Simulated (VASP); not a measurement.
# CaZn2Sb2 (P-3m1) in VASP: notebook

The runs below take CaZn2Sb2 through single point, relaxation of cell and atoms, with BLYP+D3(BJ).

Program: VASP 6.6.1. These are calculated values, not measurements. Logs are shortened: lines on timing, memory, paths and dates and some standing lists are left out, and cuts for length are marked.

## Step 1: The cell of the first run

Symmetry: P-3m1, No. 164, trigonal system. Conventional cell: a = 4.405 Å, b = 4.405 Å, c = 7.274 Å, α = 90.00°, β = 90.00°, γ = 120.00°. Within 4.1 Å of Ca (site symmetry -3m) lie 6 Sb at 3.13 Å and 6 Zn at 3.69 Å. Zn (site symmetry 3m) has 4 Sb at 2.68 to 2.77 Å and 3 Zn at 3.19 Å within 3.5 Å. Sb (site symmetry 3m) has 4 Zn at 2.68 to 2.77 Å and 3 Ca at 3.13 Å within 3.5 Å.

## Step 2: Single point, BLYP+D3(BJ)

INCAR

```
  PREC = Accurate
  ENCUT = 520
  EDIFF = 1E-7
  ISMEAR = 0
  SIGMA = 0.1
  LREAL = False
  LASPH = True
  NELM = 80
  ALGO = Fast
  ISIF = 2
  LWAVE = False
  LCHARG = False
  GGA = B5
  ALDAX = 1.0
  AGGAX = 1.0
  AGGAC = 1.0
  ALDAC = 0.0
  IVDW = 12
  VDW_S6 = 1.0
  VDW_S8 = 2.6996
  VDW_A1 = 0.4298
  VDW_A2 = 4.2359
  NBANDS = 30
```

KPOINTS

```
Automatic mesh
0
Gamma
  9 9 4
```

POSCAR

```
CaZn2Sb2
1.0
    4.4053391482      0.0000000000      0.0000000000
   -2.2026695741      3.8151356147      0.0000000000
    0.0000000000      0.0000000000      7.2739656868
Ca Zn Sb
1 2 2
Direct
    0.0000000000      0.0000000000      0.0000000000
    0.3333333333      0.6666666667      0.6326130557
    0.6666666667      0.3333333333      0.3673869443
    0.3333333333      0.6666666667      0.2513856273
    0.6666666667      0.3333333333      0.7486143727
```

Potentials or basis: VASP PAW PBE potentials, release 64 (Ca_sv, Zn, Sb).

Launch:

```
cat potpaw_PBE.64/Ca_sv/POTCAR potpaw_PBE.64/Zn/POTCAR potpaw_PBE.64/Sb/POTCAR > POTCAR
mpirun -np 1 vasp_std > vasp.out
```

OUTCAR:

```text
PREC = Accurate
   ENCUT = 520
   EDIFF = 1E-7
   ISMEAR = 0
   LREAL = False
   LASPH = True
   NELM = 80
   ISIF = 2
   GGA = B5
   IVDW = 12
 IVDW          = 12

 ion  position               nearest neighbor table
   1  0.000  0.000  0.000-   4 3.13   5 3.13   5 3.13   4 3.13   5 3.13   4 3.13
   2  0.333  0.667  0.633-   5 2.68   5 2.68   5 2.68   4 2.77
   3  0.667  0.333  0.367-   4 2.68   4 2.68   4 2.68   5 2.77
   4  0.333  0.667  0.251-   3 2.68   3 2.68   3 2.68   2 2.77   1 3.13   1 3.13   1 3.13
   5  0.667  0.333  0.749-   2 2.68   2 2.68   2 2.68   3 2.77   1 3.13   1 3.13   1 3.13

  LATTYP: Found a hexagonal cell.
 ALAT       =     4.4053391482
 C/A-ratio  =     1.6511704189

  Lattice vectors:

 A1 = (   4.4053391482,   0.0000000000,   0.0000000000)
 A2 = (  -2.2026695741,   3.8151356147,   0.0000000000)
 A3 = (   0.0000000000,   0.0000000000,   7.2739656868)

Analysis of symmetry for initial positions (statically):
=====================================================================
 Subroutine PRICEL returns:
 Original cell was already a primitive cell.

 Routine SETGRP: Setting up the symmetry group for a
 hexagonal supercell.

 Subroutine GETGRP returns: Found 12 space group operations
 (whereof 12 operations were pure point group operations)
 out of a pool of 24 trial point group operations.

The static configuration has the point symmetry D_3d.

Analysis of symmetry for dynamics (positions and initial velocities):
=====================================================================
 Subroutine PRICEL returns:
 Original cell was already a primitive cell.

 Routine SETGRP: Setting up the symmetry group for a
 hexagonal supercell.

 Subroutine GETGRP returns: Found 12 space group operations
 (whereof 12 operations were pure point group operations)
 out of a pool of 24 trial point group operations.

The dynamic configuration has the point symmetry D_3d.

 Subroutine INISYM returns: Found 12 space group operations
 (whereof 12 operations are pure point group operations),
 and found     1 'primitive' translations

----------------------------------------------------------------------------------------

                                     Primitive cell

  volume of cell :     122.2533

  direct lattice vectors                    reciprocal lattice vectors
     4.405339148  0.000000000  0.000000000     0.226997279  0.131056940  0.000000000
    -2.202669574  3.815135615  0.000000000     0.000000000  0.262113880  0.000000000
     0.000000000  0.000000000  7.273965687     0.000000000  0.000000000  0.137476590

  length of vectors
     4.405339148  4.405339148  7.273965687     0.262113880  0.262113880  0.137476590

  position of ions in fractional coordinates (direct lattice)
     0.000000000  0.000000000  0.000000000
     0.333333333  0.666666667  0.632613056
     0.666666667  0.333333333  0.367386944
     0.333333333  0.666666667  0.251385627
     0.666666667  0.333333333  0.748614373

  ion indices of the primitive-cell ions
   primitive index   ion index
                 1           1
                 2           2
                 3           3
                 4           4
                 5           5

----------------------------------------------------------------------------------------

 KPOINTS: Automatic mesh

Automatic generation of k-mesh.
 Grid dimensions read from file:
 generate k-points for:    9    9    4

 Generating k-lattice:

  Cartesian coordinates                     Fractional coordinates (reciprocal lattice)
     0.025221920  0.014561882  0.000000000     0.111111111  0.000000000  0.000000000
     0.000000000  0.029123764  0.000000000     0.000000000  0.111111111  0.000000000
     0.000000000  0.000000000  0.034369148     0.000000000  0.000000000  0.250000000

  Length of vectors
     0.029123764  0.029123764  0.034369148

  Shift w.r.t. Gamma in fractional coordinates (k-lattice)
     0.000000000  0.000000000  0.000000000

 Subroutine IBZKPT returns following result:
 ===========================================

 Found     43 irreducible k-points:

 Following reciprocal coordinates:
            Coordinates               Weight
  0.000000  0.000000  0.000000      1.000000
  0.111111  0.000000  0.000000      6.000000
  0.222222  0.000000  0.000000      6.000000
  0.333333  0.000000  0.000000      6.000000
  0.444444  0.000000  0.000000      6.000000
  0.111111  0.111111  0.000000      6.000000
[... 16 lines left out ...]
  0.222222  0.111111  0.250000     12.000000
 -0.111111  0.333333  0.250000     12.000000
 [... further k-points ...]
   k-points           NKPTS =     43   k-points in BZ     NKDIM =     43   number of bands    NBANDS=     30
   number of dos      NEDOS =    301   number of ions     NIONS =      5
   total plane-waves  NPLWV =  69984
   dimension x,y,z NGX =    36 NGY =   36 NGZ =   54
   dimension x,y,z NGXF=    72 NGYF=   72 NGZF=  108
   ions per type =               1   2   2
   NGX,Y,Z   is equivalent  to a cutoff of  13.59, 13.59, 12.34 a.u.
   NGXF,Y,Z  is equivalent  to a cutoff of  27.17, 27.17, 24.68 a.u.
 SYSTEM =  unknown system
   PREC   = accura    normal or accurate (medium, high low for compatibility)
   ISTART =      0    job   : 0-new  1-cont  2-samecut
   ICHARG =      2    charge: 1-file 2-atom 10-const
   ISPIN  =      1    spin polarized calculation?
   LNONCOLLINEAR =      F non collinear calculations
   LSORBIT =      F    spin-orbit coupling
   LASPH  =      T    aspherical Exc in radial PAW
   ENCUT  =  520.0 eV  38.22 Ry    6.18 a.u.   8.19  8.19 13.52*2*pi/ulx,y,z
   NELM   =     80;   NELMIN=  2; NELMDL= -5     # of ELM steps
   EDIFF  = 0.1E-06   stopping-criterion for ELM
   LREAL  =      F    real-space projection
   EDIFFG = 0.1E-05   stopping-criterion for IOM
   NSW    =      0    number of steps for IOM
   IBRION =     -1    ionic relax: 0-MD 1-quasi-New 2-CG
   NFREE  =      0    steps in history (QN), initial steepest desc. (CG)
   ISIF   =      2    stress and relaxation
   ISYM   =      2    0-nonsym 1-usesym 2-fastsym
   POTIM  = 0.5000    time-step for ionic-motion
   TEBEG  =    0.0;   TEEND  =   0.0 temperature during run
   PSTRESS=    0.0 pullay stress
   NELECT =      44.0000    total number of electrons
   NUPDOWN=      -1.0000    fix difference up-down
   EMIN   =  10.00;   EMAX   =-10.00  energy-range for DOS
   EFERMI =   0.00;   METHOD = LEGACY
   ISMEAR =     0;   SIGMA  =   0.10  broadening in eV -4-tet -1-fermi 0-gaus
   EFERMI_NEDOS =   21; number of points for ismear=-14 and -15
   IALGO  =     68    algorithm
   IMIX   =      4    mixing-type and parameters
     AMIX     =   0.40;   BMIX     =  1.00
     AMIX_MAG =   1.60;   BMIX_MAG =  1.00
  volume/ion in A,a.u.               =      24.45       165.00
  Fermi-wavevector in a.u.,A,eV,Ry     =   1.164498  2.200583 18.450266  1.356056
  Thomas-Fermi vector in A             =   2.301036
   LORBIT       =      0    0 simple, 1 ext, 2 COOP (PROOUT), +10 PAW based schemes
   GGA     = B5    functional components
   LHFCALC =     F    Hartree Fock is set to
   AEXX    =    0.0000 exact exchange contribution
   IVDW    =    12    specifies the selected vdW correction
   LEPSILON=     F    determine dielectric tensor
   LRPA    =     F    only Hartree local field effects (RPA)
 non-spin polarized calculation
 RMM-DIIS sequential band-by-band and
 Gauss-broadening in eV      SIGMA  =   0.10
  energy-cutoff  :      520.00
  volume of cell :      122.25
 maximum number of plane-waves:      3321
 NGX is ok and might be reduce to    36
   NGX = 17   NGY = 17   NGZ = 27

 number of electron      43.9999991 magnetization

 Free energy of the ion-electron system (eV)
  ---------------------------------------------------
  ext. energy  EPLUGINS =         0.00000000
  ---------------------------------------------------
  free energy    TOTEN  =       -11.17375967 eV

  energy without entropy =      -11.17301979  energy(sigma->0) =      -11.17338973

 E-fermi :   5.4933     XC(G=0):  -9.1097

 val. band max:        5.4784172047   @ k =   0.0000   0.0000   0.5000
 cond. band min:       5.6204495617   @ k =   0.0000   0.0000   0.0000
 fundamental gap:      0.1420323571
 Fermi energy:         5.4932576683

 k-point     1 :       0.0000    0.0000    0.0000
  band No.  band energies     occupation
      1     -36.0363      2.00000
      2     -17.2197      2.00000
      3     -17.1601      2.00000
      4     -17.1601      2.00000
      5      -5.6278      2.00000
      6      -4.4474      2.00000
[... 22 lines left out ...]
     29       8.2846      0.00000
     30       9.0891      0.00000

 k-point     2 :       0.1111    0.0000    0.0000
  band No.  band energies     occupation
      1     -36.0361      2.00000
      2     -17.2184      2.00000
      3     -17.1652      2.00000
      4     -17.1612      2.00000
      5      -5.5307      2.00000
      6      -4.4031      2.00000
[... 22 lines left out ...]
     29       8.5956      0.00000
     30       9.1226      0.00000

 k-point     3 :       0.2222    0.0000    0.0000
  band No.  band energies     occupation
      1     -36.0354      2.00000
      2     -17.2150      2.00000
      3     -17.1781      2.00000
      4     -17.1640      2.00000
      5      -5.2574      2.00000
      6      -4.2926      2.00000
[... 22 lines left out ...]
     29       9.5976      0.00000
     30       9.9320      0.00000

 k-point     4 :       0.3333    0.0000    0.0000
  band No.  band energies     occupation
      1     -36.0347      2.00000
      2     -17.2113      2.00000
      3     -17.1926      2.00000
      4     -17.1672      2.00000
      5      -4.8733      2.00000
      6      -4.1838      2.00000
[... 616 lines left out ...]
     29       9.2552      0.00000
     30       9.6934      0.00000

 k-point    23 :       0.2222    0.1111    0.2500
  band No.  band energies     occupation
      1     -36.0349      2.00000
      2     -17.2125      2.00000
      3     -17.1864      2.00000
      4     -17.1677      2.00000
      5      -4.9274      2.00000
      6      -4.3172      2.00000
[... 22 lines left out ...]
     29       9.5649      0.00000
     30       9.7759      0.00000

 k-point    24 :      -0.1111    0.3333    0.2500
  band No.  band energies     occupation
      1     -36.0349      2.00000
      2     -17.2125      2.00000
      3     -17.1864      2.00000
      4     -17.1677      2.00000
      5      -4.9426      2.00000
      6      -4.2935      2.00000
[... 22 lines left out ...]
     29       9.1548      0.00000
     30      10.2528      0.00000

 [... further k-points ...]

------------------------ aborting loop because EDIFF is reached ----------------------------------------

 Edisp (eV)   -4.61494

 E8    (eV) :    -3.4702

  FORCE on cell =-STRESS in cart. coord.  units (eV):
  Direction    XX          YY          ZZ          XY          YZ          ZX
  --------------------------------------------------------------------------------------
  -------------------------------------------------------------------------------------
  Total       0.27747     0.27747     0.24477     0.00000    -0.00000     0.00000
  in kB       3.63636     3.63636     3.20783     0.00000    -0.00000     0.00000
  external pressure =        3.49 kB  Pullay stress =        0.00 kB

 VOLUME and BASIS-vectors are now :
 -----------------------------------------------------------------------------
  energy-cutoff  :      520.00
  volume of cell :      122.25
      direct lattice vectors                 reciprocal lattice vectors
     4.405339148  0.000000000  0.000000000     0.226997279  0.131056940  0.000000000
    -2.202669574  3.815135615  0.000000000     0.000000000  0.262113880  0.000000000
     0.000000000  0.000000000  7.273965687     0.000000000  0.000000000  0.137476590

 POSITION                                       TOTAL-FORCE (eV/Angst)
 -----------------------------------------------------------------------------------
      0.00000      0.00000      0.00000         0.000000      0.000000      0.000000
     -0.00000      2.54342      4.60161         0.000000     -0.000000      0.003436
      2.20267      1.27171      2.67236        -0.000000      0.000000     -0.003436
     -0.00000      2.54342      1.82857         0.000000      0.000000     -0.014869
      2.20267      1.27171      5.44540        -0.000000      0.000000      0.014869
 -----------------------------------------------------------------------------------
    total drift:                                0.000000      0.000000      0.000000

  FREE ENERGIE OF THE ION-ELECTRON SYSTEM (eV)
  ---------------------------------------------------
  free  energy   TOTEN  =       -15.7886979839 eV

  energy  without entropy=      -15.7879581078  energy(sigma->0) =      -15.78832805
```

It took 6.1 min on 1 thread of Intel Xeon Platinum 8488C (Sapphire Rapids), shared host; peak memory 0.35 GiB.

What came out:

```
Free energy                : -15.7887 eV
Pressure                   : 0.3 GPa
Largest force              : 0.015 eV/Å
Band gap on the k mesh     : zero (bands 22 and 23 overlap by 0.19 eV)
Dispersion energy per atom : -0.923 eV
```

Forces on the atoms (eV/Å):
```
Ca   0.000  0.000  0.000
Zn   0.000  0.000  0.003
Zn   0.000  0.000 -0.003
Sb   0.000  0.000 -0.015
Sb   0.000  0.000  0.015
```

Levels at points of the mesh, in eV from the Fermi level:
```tsv
k point	band 18	band 19	band 20	band 21	band 22	band 23	band 24	band 25	band 26	band 27
(0.00, 0.00, 0.00)	-1.42	-1.42	-0.24	0.13	0.13	0.23	1.49	1.84	2.02	2.02
(0.00, 0.00, 0.50)	-2.35	-0.89	-0.89	-0.77	-0.77	-0.01	1.66	2.06	2.06	3.04
```

Caveat: semilocal functionals underestimate gaps, and a narrow one can read as zero; the PAW data sets were made with another functional, which shifts forces and pressure a little; spin-orbit coupling is left out, which moves the levels of the heavy elements.

(Continued in part 2 of 2.)

The gap in the log of VASP goes by the Fermi energy; the results here count the filled bands.